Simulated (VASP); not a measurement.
# RuRh (P-6m2) in VASP: single point with PBEsol

Aim: the single point of RuRh with PBEsol.

Program: VASP 6.6.1. These are calculated values, not measurements. Logs are shortened: lines on timing, memory, paths and dates and some standing lists are left out, and cuts for length are marked.

## (1) The cell of the first run

The structure is hexagonal, space group P-6m2 (No. 187). The conventional cell has a = 2.608 Å, b = 2.608 Å, c = 4.360 Å, α = 90.00°, β = 90.00°, γ = 120.00°. Ru (site symmetry -6m2) has 6 Ru at 2.61 Å and 6 Rh at 2.65 Å within 3.4 Å. Rh (site symmetry -6m2) has 6 Rh at 2.61 Å and 6 Ru at 2.65 Å within 3.4 Å.

## (2) Single point, PBEsol (biaxial strain in the a-b plane: -3.0 %)

File INCAR:

```
SYSTEM = RuRh
PREC = Accurate
ENCUT = 620
EDIFF = 1E-6
ISMEAR = 0
SIGMA = 0.1
LREAL = .FALSE.
LASPH = .TRUE.
NELM = 120
ALGO = Normal
ISIF = 2
LWAVE = .FALSE.
LCHARG = .FALSE.
GGA = PS
NBANDS = 24
GGA_COMPAT = .FALSE.
```

File KPOINTS:

```
Automatic mesh
0
G
  18 18 10
  0 0 0
```

File POSCAR:

```
RuRh
1.0
    2.6083580681      0.0000000000      0.0000000000
   -1.3041790340      2.2589043491      0.0000000000
    0.0000000000      0.0000000000      4.3595148938
Ru Rh
1 1
Direct
    0.0000000000      0.0000000000      0.5000000000
    0.6666666667      0.3333333333      0.0000000000
```

Potentials or basis: VASP PAW PBE potentials, release 64 (Ru_sv, Rh_sv_GW).

On the command line:

```
cat potpaw_PBE.64/Ru_sv/POTCAR potpaw_PBE.64/Rh_sv_GW/POTCAR > POTCAR
mpirun -np 1 vasp_std > vasp.out
```

OUTCAR:

```text
SYSTEM = RuRh
   PREC = Accurate
   ENCUT = 620
   EDIFF = 1E-6
   ISMEAR = 0
   LREAL = .FALSE.
   LASPH = .TRUE.
   NELM = 120
   ISIF = 2
   GGA = PS

 ion  position               nearest neighbor table
   1  0.000  0.000  0.500-   2 2.65   2 2.65   2 2.65   2 2.65   2 2.65   2 2.65
   2  0.667  0.333  0.000-   1 2.65   1 2.65   1 2.65   1 2.65   1 2.65   1 2.65

  LATTYP: Found a hexagonal cell.
 ALAT       =     2.6083580681
 C/A-ratio  =     1.6713636625

  Lattice vectors:

 A1 = (   2.6083580681,   0.0000000000,   0.0000000000)
 A2 = (  -1.3041790340,   2.2589043491,   0.0000000000)
 A3 = (   0.0000000000,   0.0000000000,   4.3595148938)

Analysis of symmetry for initial positions (statically):
=====================================================================
 Subroutine PRICEL returns:
 Original cell was already a primitive cell.

 Routine SETGRP: Setting up the symmetry group for a
 hexagonal supercell.

 Subroutine GETGRP returns: Found 12 space group operations
 (whereof 12 operations were pure point group operations)
 out of a pool of 24 trial point group operations.

The static configuration has the point symmetry D_3h.

Analysis of symmetry for dynamics (positions and initial velocities):
=====================================================================
 Subroutine PRICEL returns:
 Original cell was already a primitive cell.

 Routine SETGRP: Setting up the symmetry group for a
 hexagonal supercell.

 Subroutine GETGRP returns: Found 12 space group operations
 (whereof 12 operations were pure point group operations)
 out of a pool of 24 trial point group operations.

The dynamic configuration has the point symmetry D_3h.

 Subroutine INISYM returns: Found 12 space group operations
 (whereof 12 operations are pure point group operations),
 and found     1 'primitive' translations

----------------------------------------------------------------------------------------

                                     Primitive cell

  volume of cell :      25.6864

  direct lattice vectors                    reciprocal lattice vectors
     2.608358068  0.000000000  0.000000000     0.383382946  0.221346247  0.000000000
    -1.304179034  2.258904349  0.000000000     0.000000000  0.442692494  0.000000000
     0.000000000  0.000000000  4.359514894     0.000000000  0.000000000  0.229383320

  length of vectors
     2.608358068  2.608358068  4.359514894     0.442692494  0.442692494  0.229383320

  position of ions in fractional coordinates (direct lattice)
[... 72 lines left out ...]
   ICHARG =      2    charge: 1-file 2-atom 10-const
   ISPIN  =      1    spin polarized calculation?
   LNONCOLLINEAR =      F non collinear calculations
   LSORBIT =      F    spin-orbit coupling
   LASPH  =      T    aspherical Exc in radial PAW
   ENCUT  =  620.0 eV  45.57 Ry    6.75 a.u.   5.30  5.30  8.85*2*pi/ulx,y,z
   NELM   =    120;   NELMIN=  2; NELMDL= -5     # of ELM steps
   EDIFF  = 0.1E-05   stopping-criterion for ELM
   LREAL  =      F    real-space projection
   EDIFFG = 0.1E-04   stopping-criterion for IOM
   NSW    =      0    number of steps for IOM
   IBRION =     -1    ionic relax: 0-MD 1-quasi-New 2-CG
   NFREE  =      0    steps in history (QN), initial steepest desc. (CG)
   ISIF   =      2    stress and relaxation
   ISYM   =      2    0-nonsym 1-usesym 2-fastsym
   POTIM  = 0.5000    time-step for ionic-motion
   TEBEG  =    0.0;   TEEND  =   0.0 temperature during run
   PSTRESS=    0.0 pullay stress
   NELECT =      33.0000    total number of electrons
   NUPDOWN=      -1.0000    fix difference up-down
   EMIN   =  10.00;   EMAX   =-10.00  energy-range for DOS
   EFERMI =   0.00;   METHOD = LEGACY
   ISMEAR =     0;   SIGMA  =   0.10  broadening in eV -4-tet -1-fermi 0-gaus
   EFERMI_NEDOS =   21; number of points for ismear=-14 and -15
   IALGO  =     38    algorithm
   IMIX   =      4    mixing-type and parameters
     AMIX     =   0.40;   BMIX     =  1.00
     AMIX_MAG =   1.60;   BMIX_MAG =  1.00
  volume/ion in A,a.u.               =      12.84        86.67
  Fermi-wavevector in a.u.,A,eV,Ry     =   1.779693  3.363132 43.093826  3.167307
  Thomas-Fermi vector in A             =   2.844634
   LORBIT       =      0    0 simple, 1 ext, 2 COOP (PROOUT), +10 PAW based schemes
   GGA     = PS    functional components
   LHFCALC =     F    Hartree Fock is set to
   AEXX    =    0.0000 exact exchange contribution
   IVDW    =     0    specifies the selected vdW correction
   LEPSILON=     F    determine dielectric tensor
   LRPA    =     F    only Hartree local field effects (RPA)
 non-spin polarized calculation
 Gauss-broadening in eV      SIGMA  =   0.10
  energy-cutoff  :      620.00
  volume of cell :       25.69
 maximum number of plane-waves:       915
 NGX is ok and might be reduce to    24
   NGX = 11   NGY = 11   NGZ = 17

 number of electron      33.0000001 magnetization

 Free energy of the ion-electron system (eV)
  ---------------------------------------------------
  ext. energy  EPLUGINS =         0.00000000
  ---------------------------------------------------
  free energy    TOTEN  =       -17.35585480 eV

  energy without entropy =      -17.34701798  energy(sigma->0) =      -17.35143639

 E-fermi :  14.2283     XC(G=0): -14.7531

 val. band max:       14.2271638082   @ k =   0.3333   0.0000   0.3000
 cond. band min:      14.2315940326   @ k =   0.2222   0.2222   0.2000
 fundamental gap:      0.0044302244
 Fermi energy:        14.2282956312

 k-point     1 :       0.0000    0.0000    0.0000
  band No.  band energies     occupation
      1     -64.9624      2.00000
      2     -58.9704      2.00000
      3     -32.9477      2.00000
      4     -32.4482      2.00000
      5     -32.4482      2.00000
      6     -28.9599      2.00000
[... 637 lines left out ...]
     23      26.8695      0.00000
     24      29.0072      0.00000

 [... further k-points ...]
[... 5 lines left out ...]
  --------------------------------------------------------------------------------------
  -------------------------------------------------------------------------------------
  Total        3.6180922      3.6180922      0.2008736      0.0000000      0.0000000      0.0000000
  in kB      225.6768428    225.6768428     12.5293957      0.0000000      0.0000000      0.0000000
  external PRESSURE =     154.6276937 kB  Pullay stress =       0.0000000 kB

 VOLUME and BASIS-vectors are now :
 -----------------------------------------------------------------------------
  energy-cutoff  :      620.00
  volume of cell :       25.69
      direct lattice vectors                 reciprocal lattice vectors
     2.608358068  0.000000000  0.000000000     0.383382946  0.221346247  0.000000000
    -1.304179034  2.258904349  0.000000000     0.000000000  0.442692494  0.000000000
     0.000000000  0.000000000  4.359514894     0.000000000  0.000000000  0.229383320

 POSITION                                       TOTAL-FORCE (eV/Angst)
 -----------------------------------------------------------------------------------
      0.00000      0.00000      2.17976        -0.000000      0.000000      0.000000
      1.30418      0.75297      0.00000         0.000000      0.000000      0.000000
 -----------------------------------------------------------------------------------
    total drift:                               -0.000000      0.000000      0.000000

  FREE ENERGIE OF THE ION-ELECTRON SYSTEM (eV)
  ---------------------------------------------------
  free  energy   TOTEN  =       -17.3558548027 eV

  energy  without entropy=      -17.3470179766  energy(sigma->0) =      -17.35143639
```

OSZICAR:

```text
N       E                     dE             d eps       ncg     rms          rms(c)
DAV:   1     0.599461229159E+03    0.59946E+03   -0.22360E+04 10704   0.188E+03
DAV:   2     0.150520853980E+02   -0.58441E+03   -0.55310E+03 10968   0.772E+02
DAV:   3    -0.202478055756E+02   -0.35300E+02   -0.33078E+02 15200   0.181E+02
DAV:   4    -0.212481159077E+02   -0.10003E+01   -0.99687E+00 12600   0.349E+01
DAV:   5    -0.212890697537E+02   -0.40954E-01   -0.40950E-01 16304   0.654E+00    0.654E+01
DAV:   6    -0.273412093249E+02   -0.60521E+01   -0.39593E+01 16688   0.105E+02    0.545E+01
DAV:   7    -0.175836028799E+02    0.97576E+01   -0.10650E+01 15712   0.646E+01    0.242E+01
DAV:   8    -0.173556904053E+02    0.22791E+00   -0.11029E+00 14592   0.119E+01    0.396E+00
DAV:   9    -0.173587339573E+02   -0.30436E-02   -0.45939E-02 14456   0.243E+00    0.135E+00
DAV:  10    -0.173566651241E+02    0.20688E-02   -0.15127E-02 15032   0.155E+00    0.315E-01
DAV:  11    -0.173558773362E+02    0.78779E-03   -0.17264E-03 16672   0.596E-01    0.137E-01
DAV:  12    -0.173558632443E+02    0.14092E-04   -0.13390E-04 15000   0.182E-01    0.354E-02
DAV:  13    -0.173558547474E+02    0.84969E-05   -0.27821E-05 17144   0.826E-02    0.615E-03
DAV:  14    -0.173558548027E+02   -0.55347E-07   -0.15267E-06  7256   0.159E-02
   1 F= -.17355855E+02 E0= -.17351436E+02  d E =-.883683E-02
```

stdout:

```text
POSCAR found type information on POSCAR RuRh
 POSCAR found :  2 types and       2 ions
 scaLAPACK will be used
 -----------------------------------------------------------------------------
|                                                                             |
|                                                                             |
|     You enforced a specific xc type in the INCAR file but a different       |
|     I HOPE YOU KNOW WHAT YOU ARE DOING!                                     |
|                                                                             |
 -----------------------------------------------------------------------------

 LDA part: xc-table for (Slater+PW92), standard interpolation
 POSCAR, INCAR and KPOINTS ok, starting setup
 FFT: planning ... GRIDC
 FFT: planning ... GRID_SOFT
 FFT: planning ... GRID
 WAVECAR not read
 entering main loop
```

Run time: 79 s. Hardware: 1 thread of AMD EPYC 9R45 (Zen 5), shared host; peak memory 0.3 GiB.

What came out:

* Free energy: -17.3559 eV
* Pressure: 15.5 GPa
* Band gap on the k mesh: zero (an odd number of electrons rules out a gap without spin polarisation)

Stress tensor (GPa, compression positive):
```
22.57  0.00  0.00
 0.00 22.57  0.00
 0.00  0.00  1.25
```

Caveat: the cell differs from its parent crystal (biaxial strain in the a-b plane: -3.0 %); the stress differs along the axes, from 1 to 23 GPa; the PAW data sets were made with another functional, which shifts forces and pressure a little.
